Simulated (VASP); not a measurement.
# Hf6TaO16 (a cell with a defect) in VASP: notebook

The runs below take Hf6TaO16 (a cell with a defect) through single point, with PBE.

All numbers are computed with VASP 6.6.1; they aren't measurements. Logs are shortened: lines on timing, memory, paths and dates and some standing lists are left out, and cuts for length are marked.

## 1. The cell of the first run

The cell holds a defect, 23 atoms: a = 7.471 Å, b = 6.784 Å, c = 7.336 Å, α = 63.75°, β = 65.72°, γ = 61.72°.

## 2. Single point, PBE

The input, INCAR:

```
SYSTEM = Hf6TaO16
ALGO = Normal
EDIFF = 1E-6
ENCUT = 520
GGA = PE
GGA_COMPAT = .False.
ISIF = 2
ISMEAR = -1
LASPH = .True.
LCHARG = .True.
LELF = .True.
LREAL = .False.
LVHAR = .True.
LWAVE = .False.
NBANDS = 100
NELECT = 170.0
NELM = 120
PREC = Accurate
SIGMA = 0.01
```

The input, KPOINTS:

```
Automatic mesh
0
Gamma
  1 1 1
  0.25 0.25 0.25
```

The input, POSCAR:

```
Hf6TaO16
1.0
   -0.8929106200      5.2124939800      5.2775973300
    4.2687115500      0.0000000000      5.2725637200
    5.1616221700      5.2124939800     -0.0050336100
Hf Ta O
6 1 16
Direct
    0.4475376136      0.2586626703      0.0224525821
    0.9234112254      0.7753712964      0.5076214346
    0.0210635639      0.7751987125      0.9335925170
    0.0577377037      0.2375725719      0.4865106283
    0.5529953388      0.7312949182      0.9730941373
    0.9877334678      0.2223813381      0.0520793465
    0.4968253118      0.3026804067      0.4580587248
    0.0893240644      0.8719034960      0.6101374178
    0.6647280505      0.3291863107      0.0677927727
    0.1008417655      0.4125376528      0.1336783213
    0.6124359738      0.9439196714      0.6423422623
    0.3498534832      0.6437854765      0.9276431048
    0.8547353505      0.1714023427      0.3790230931
    0.3928842186      0.1390528399      0.3541476390
    0.8983302380      0.5807726774      0.8622245336
    0.3033389992      0.0143709121      0.0658228558
    0.8237795434      0.5165676781      0.5464978830
    0.0703888461      0.1128630345      0.7988279926
    0.5590035584      0.5826084103      0.2830046408
    0.1991217363      0.4869096672      0.4648179110
    0.6993114052      0.9637360449      0.9651228589
    0.4339479472      0.3486630479      0.7129528602
    0.9566457533      0.8768696894      0.1914539914
```

Potentials or basis: VASP PAW PBE potentials, release 64 (Hf_pv, Ta_pv, O).

Launch:

```console
$ cat potpaw_PBE.64/Hf_pv/POTCAR potpaw_PBE.64/Ta_pv/POTCAR potpaw_PBE.64/O/POTCAR > POTCAR
$ mpirun -np 1 vasp_std > vasp.out
```

OUTCAR:

```text
SYSTEM = Hf6TaO16
   EDIFF = 1E-6
   ENCUT = 520
   GGA = PE
   ISIF = 2
   ISMEAR = -1
   LASPH = .True.
   LREAL = .False.
   NELECT = 170.0
   NELM = 120
   PREC = Accurate

 ion  position               nearest neighbor table
   1  0.448  0.259  0.022-  21 2.06   9 2.07  22 2.11  14 2.12  12 2.20  10 2.22  16 2.23   5 3.43
                             4 3.45   3 3.46   6 3.47   5 3.49   7 3.51
   2  0.923  0.775  0.508-  23 2.05  11 2.07  17 2.08  20 2.09   8 2.12  13 2.29  15 2.31   4 3.35
                             5 3.39   6 3.42   7 3.48   3 3.49   4 3.65
   3  0.021  0.775  0.934-   8 2.07  21 2.09  23 2.09  10 2.17  12 2.17  18 2.20  15 2.24   6 3.39
                             4 3.41   1 3.46   2 3.49   5 3.53   6 3.56
   4  0.058  0.238  0.487-  17 1.95  18 2.09  14 2.16   8 2.16  13 2.25  10 2.27  20 2.31   2 3.35
                             3 3.41   7 3.42   1 3.45   6 3.49   2 3.65
   5  0.553  0.731  0.973-  19 2.05  12 2.05  16 2.09  11 2.19  15 2.21  21 2.28   9 2.29   2 3.39
                             1 3.43   6 3.46   7 3.47   1 3.49   3 3.53
   6  0.988  0.222  0.052-  18 2.06  16 2.12  13 2.12  15 2.13   9 2.13  23 2.19  10 2.21   3 3.39
                             2 3.42   5 3.46   1 3.47   4 3.49   3 3.56   7 3.63
   7  0.497  0.303  0.458-  22 1.86  19 1.91  20 1.96  14 2.11  11 2.13  13 2.28   9 2.57   4 3.42
                             5 3.47   2 3.48   1 3.51   6 3.63
   8  0.089  0.872  0.610-   3 2.07   2 2.12   4 2.16
   9  0.665  0.329  0.068-   1 2.07   6 2.13   5 2.29   7 2.57
  10  0.101  0.413  0.134-   3 2.17   6 2.21   1 2.22   4 2.27
  11  0.612  0.944  0.642-   2 2.07   7 2.13   5 2.19
  12  0.350  0.644  0.928-   5 2.05   3 2.17   1 2.20
  13  0.855  0.171  0.379-   6 2.12   4 2.25   7 2.28   2 2.29
  14  0.393  0.139  0.354-   7 2.11   1 2.12   4 2.16
  15  0.898  0.581  0.862-   6 2.13   5 2.21   3 2.24   2 2.31
  16  0.303  0.014  0.066-   5 2.09   6 2.12   1 2.23
  17  0.824  0.517  0.546-   4 1.95   2 2.08
  18  0.070  0.113  0.799-   6 2.06   4 2.09   3 2.20
  19  0.559  0.583  0.283-   7 1.91   5 2.05
  20  0.199  0.487  0.465-   7 1.96   2 2.09   4 2.31
  21  0.699  0.964  0.965-   1 2.06   3 2.09   5 2.28
  22  0.434  0.349  0.713-   7 1.86   1 2.11
  23  0.957  0.877  0.191-   2 2.05   3 2.09   6 2.19

  LATTYP: Found a base centered monoclinic cell.
 ALAT       =    10.3232492488
 B/A-ratio  =     1.0098552993
 C/A-ratio  =     0.6571515129
 COS(beta)  =    -0.6284796796

  Lattice vectors:

 A1 = (  -5.1616221700,   5.2124939800,   0.0050336100)
 A2 = (  -5.1616221700,  -5.2124939800,   0.0050336100)
 A3 = (   4.2687115500,   0.0000000000,   5.2725637200)

Analysis of symmetry for initial positions (statically):
=====================================================================
 Subroutine PRICEL returns:
 Original cell was already a primitive cell.

 Routine SETGRP: Setting up the symmetry group for a
 base centered monoclinic supercell.

 Subroutine GETGRP returns: Found  1 space group operations
 (whereof  1 operations were pure point group operations)
 out of a pool of  4 trial point group operations.

The static configuration has the point symmetry C_1 .

Analysis of symmetry for dynamics (positions and initial velocities):
=====================================================================
 Subroutine PRICEL returns:
 Original cell was already a primitive cell.

 Routine SETGRP: Setting up the symmetry group for a
 base centered monoclinic supercell.

 Subroutine GETGRP returns: Found  1 space group operations
 (whereof  1 operations were pure point group operations)
 out of a pool of  4 trial point group operations.

The dynamic configuration has the point symmetry C_1 .

 Subroutine INISYM returns: Found  1 space group operations
 (whereof  1 operations are pure point group operations),
 and found     1 'primitive' translations

----------------------------------------------------------------------------------------

                                     Primitive cell

  volume of cell :     283.9399

  direct lattice vectors                    reciprocal lattice vectors
    -0.892910620  5.212493980  5.277597330    -0.096792351  0.095923372  0.078363895
     4.268711550  0.000000000  5.272563720     0.096977163 -0.095923372  0.111147536
     5.161622170  5.212493980 -0.005033610     0.096792351  0.095923372 -0.078363895

  length of vectors
     7.471306207  6.783938862  7.335697803     0.157197177  0.175953511  0.157197177

  position of ions in fractional coordinates (direct lattice)
     0.447537614  0.258662670  0.022452582
     0.923411225  0.775371296  0.507621435
     0.021063564  0.775198712  0.933592517
     0.057737704  0.237572572  0.486510628
     0.552995339  0.731294918  0.973094137
     0.987733468  0.222381338  0.052079347
[... 15 lines left out ...]
     0.433947947  0.348663048  0.712952860
     0.956645753  0.876869689  0.191453991

  ion indices of the primitive-cell ions
   primitive index   ion index
                 1           1
                 2           2
                 3           3
                 4           4
                 5           5
                 6           6
[... 15 lines left out ...]
                22          22
                23          23

----------------------------------------------------------------------------------------

 KPOINTS: Automatic mesh

Automatic generation of k-mesh.
 Grid dimensions read from file:
 generate k-points for:    1    1    1

 Generating k-lattice:

  Cartesian coordinates                     Fractional coordinates (reciprocal lattice)
    -0.096792351  0.095923372  0.078363895     1.000000000  0.000000000  0.000000000
     0.096977163 -0.095923372  0.111147536     0.000000000  1.000000000 -0.000000000
     0.096792351  0.095923372 -0.078363895     0.000000000 -0.000000000  1.000000000

  Length of vectors
     0.157197177  0.175953511  0.157197177

  Shift w.r.t. Gamma in fractional coordinates (k-lattice)
     0.250000000  0.250000000  0.250000000

 Subroutine IBZKPT returns following result:
 ===========================================

 Found      2 irreducible k-points:

 Following reciprocal coordinates:
            Coordinates               Weight
  0.250000  0.250000  0.250000      2.000000
 -0.000000 -0.250000 -0.000000      2.000000
   k-points           NKPTS =      2   k-points in BZ     NKDIM =      2   number of bands    NBANDS=    100
   number of dos      NEDOS =    301   number of ions     NIONS =     23
   total plane-waves  NPLWV = 156800
   dimension x,y,z NGX =    56 NGY =   50 NGZ =   56
   dimension x,y,z NGXF=   112 NGYF=  100 NGZF=  112
   ions per type =               6   1  16
   NGX,Y,Z   is equivalent  to a cutoff of  12.46, 12.25, 12.69 a.u.
   NGXF,Y,Z  is equivalent  to a cutoff of  24.92, 24.51, 25.38 a.u.
 SYSTEM =  Hf6TaO16
   PREC   = accura    normal or accurate (medium, high low for compatibility)
   ISTART =      0    job   : 0-new  1-cont  2-samecut
   ICHARG =      2    charge: 1-file 2-atom 10-const
   ISPIN  =      1    spin polarized calculation?
   LNONCOLLINEAR =      F non collinear calculations
   LSORBIT =      F    spin-orbit coupling
   LASPH  =      T    aspherical Exc in radial PAW
   ENCUT  =  520.0 eV  38.22 Ry    6.18 a.u.  13.89 12.61 13.64*2*pi/ulx,y,z
   NELM   =    120;   NELMIN=  2; NELMDL= -5     # of ELM steps
   EDIFF  = 0.1E-05   stopping-criterion for ELM
   LREAL  =      F    real-space projection
   EDIFFG = 0.1E-04   stopping-criterion for IOM
   NSW    =      0    number of steps for IOM
   IBRION =     -1    ionic relax: 0-MD 1-quasi-New 2-CG
   NFREE  =      0    steps in history (QN), initial steepest desc. (CG)
   ISIF   =      2    stress and relaxation
   ISYM   =      2    0-nonsym 1-usesym 2-fastsym
   POTIM  = 0.5000    time-step for ionic-motion
   TEBEG  =    0.0;   TEEND  =   0.0 temperature during run
   PSTRESS=    0.0 pullay stress
   NELECT =     170.0000    total number of electrons
   NUPDOWN=      -1.0000    fix difference up-down
   EMIN   =  10.00;   EMAX   =-10.00  energy-range for DOS
   EFERMI =   0.00;   METHOD = LEGACY
   ISMEAR =    -1;   SIGMA  =   0.01  broadening in eV -4-tet -1-fermi 0-gaus
   EFERMI_NEDOS =   21; number of points for ismear=-14 and -15
   IALGO  =     38    algorithm
   IMIX   =      4    mixing-type and parameters
     AMIX     =   0.40;   BMIX     =  1.00
     AMIX_MAG =   1.60;   BMIX_MAG =  1.00
  volume/ion in A,a.u.               =      12.35        83.31
  Fermi-wavevector in a.u.,A,eV,Ry     =   1.379799  2.607441 25.903371  1.903844
  Thomas-Fermi vector in A             =   2.504735
   LORBIT       =      0    0 simple, 1 ext, 2 COOP (PROOUT), +10 PAW based schemes
   GGA     = PE    functional components
   LHFCALC =     F    Hartree Fock is set to
   AEXX    =    0.0000 exact exchange contribution
   IVDW    =     0    specifies the selected vdW correction
   LEPSILON=     F    determine dielectric tensor
   LRPA    =     F    only Hartree local field effects (RPA)
 non-spin polarized calculation
  energy-cutoff  :      520.00
  volume of cell :      283.94
 maximum number of plane-waves:      7636
 NGX is ok and might be reduce to    56
   NGX = 27   NGY = 25   NGZ = 27

 number of electron     170.0000012 magnetization

 Free energy of the ion-electron system (eV)
  ---------------------------------------------------
  ext. energy  EPLUGINS =         0.00000000
  ---------------------------------------------------
  free energy    TOTEN  =      -213.96355181 eV

  energy without entropy =     -213.96355181  energy(sigma->0) =     -213.96355181

 E-fermi :   2.5097     XC(G=0): -10.9680

 val. band max:        2.1720940917   @ k =   0.2500   0.2500   0.2500
 cond. band min:       5.9593505042   @ k =  -0.0000  -0.2500  -0.0000
 fundamental gap:      3.7872564125
 Fermi energy:         2.5097036024

 k-point     1 :       0.2500    0.2500    0.2500
  band No.  band energies     occupation
      1     -32.2082      2.00000
      2     -32.1345      2.00000
      3     -32.0670      2.00000
      4     -27.5894      2.00000
      5     -27.5356      2.00000
      6     -27.4957      2.00000
[... 89 lines left out ...]
     96       7.9563      0.00000
     97       8.1079      0.00000

 k-point     2 :      -0.0000   -0.2500   -0.0000
  band No.  band energies     occupation
      1     -32.2085      2.00000
      2     -32.1345      2.00000
      3     -32.0667      2.00000
      4     -27.5863      2.00000
      5     -27.5323      2.00000
      6     -27.4944      2.00000
[... 89 lines left out ...]
     96       7.8803      0.00000
     97       8.1817      0.00000
 [bands above 97 left out]

------------------------ aborting loop because EDIFF is reached ----------------------------------------

  FORCE on cell =-STRESS in cart. coord.  units (eV):
  Direction    XX          YY          ZZ          XY          YZ          ZX
  --------------------------------------------------------------------------------------
  -------------------------------------------------------------------------------------
  Total       20.0024577     20.4270422     15.9558796     -0.9494413      0.0704523     -2.2848522
  in kB      112.8671558    115.2629436     90.0336734     -5.3573788      0.3975389    -12.8926541
  external PRESSURE =     106.0545909 kB  Pullay stress =       0.0000000 kB

 VOLUME and BASIS-vectors are now :
 -----------------------------------------------------------------------------
  energy-cutoff  :      520.00
  volume of cell :      283.94
      direct lattice vectors                 reciprocal lattice vectors
    -0.892910620  5.212493980  5.277597330    -0.096792351  0.095923372  0.078363895
     4.268711550  0.000000000  5.272563720     0.096977163 -0.095923372  0.111147536
     5.161622170  5.212493980 -0.005033610     0.096792351  0.095923372 -0.078363895

 POSITION                                       TOTAL-FORCE (eV/Angst)
 -----------------------------------------------------------------------------------
      0.82044      2.44982      3.72563         0.001472      0.024467      0.175579
      5.10546      7.45925      8.95903        -0.092573     -0.023643     -0.026025
      8.10914      4.97614      4.19375        -0.056963     -0.023012      0.126497
      3.47376      2.83689      1.55488         0.051991      0.071530      0.031750
      7.65066      7.95473      6.76939        -0.073327      0.160563      0.072386
      0.33614      5.42002      6.38512         0.006349     -0.021516     -0.057258
[... 15 lines left out ...]
      4.78086      5.97821      4.12496         0.258808      0.317074     -0.158401
      3.87712      5.98446      9.67118         0.027855      0.097414     -0.020287
 -----------------------------------------------------------------------------------
    total drift:                               -0.000005     -0.000198      0.000966

  FREE ENERGIE OF THE ION-ELECTRON SYSTEM (eV)
  ---------------------------------------------------
  free  energy   TOTEN  =      -213.9635518070 eV

  energy  without entropy=     -213.9635518070  energy(sigma->0) =     -213.96355181
```

It took 3.8 min on 1 thread of Intel Xeon 8259CL, shared host; peak memory 0.42 GiB.

What came out:

| Item | Value |
| --- | --- |
| Free energy | -213.9636 eV |
| Largest force | 0.439 eV/Å |

Forces on the atoms (eV/Å):
```
Hf   0.001  0.024  0.176
Hf  -0.093 -0.024 -0.026
Hf  -0.057 -0.023  0.126
Hf   0.052  0.072  0.032
Hf  -0.073  0.161  0.072
Hf   0.006 -0.022 -0.057
Ta  -0.222  0.107  0.034
O    0.111 -0.042 -0.089
O   -0.168 -0.085  0.049
O   -0.103 -0.009  0.021
O   -0.102  0.105 -0.129
O    0.149  0.048 -0.075
O   -0.101  0.062  0.114
O    0.012 -0.221 -0.063
O    0.100 -0.007 -0.063
O    0.004  0.000  0.010
O   -0.033  0.134  0.105
O    0.090 -0.142 -0.048
O    0.051 -0.280  0.125
O    0.059 -0.210 -0.106
O    0.030 -0.062 -0.028
O    0.259  0.317 -0.158
O    0.028  0.097 -0.020
```

Levels at points of the mesh, in eV from the Fermi level:
```csv
k point,band 82,band 83,band 84,band 85,band 86,band 87,band 88,band 89
"(0.25, 0.25, 0.25)",-0.66,-0.56,-0.44,-0.34,3.47,3.96,4.31,4.49
```

Caveat: the k points lie up to 1.11 Å⁻¹ apart; the cell carries a net charge on a neutralising background, which shifts energy and pressure; the cell is charged against a uniform background, so pressure and absolute levels hang on convention; spin-orbit coupling is left out, which moves the levels of the heavy elements.

[end of part 1 of 2]
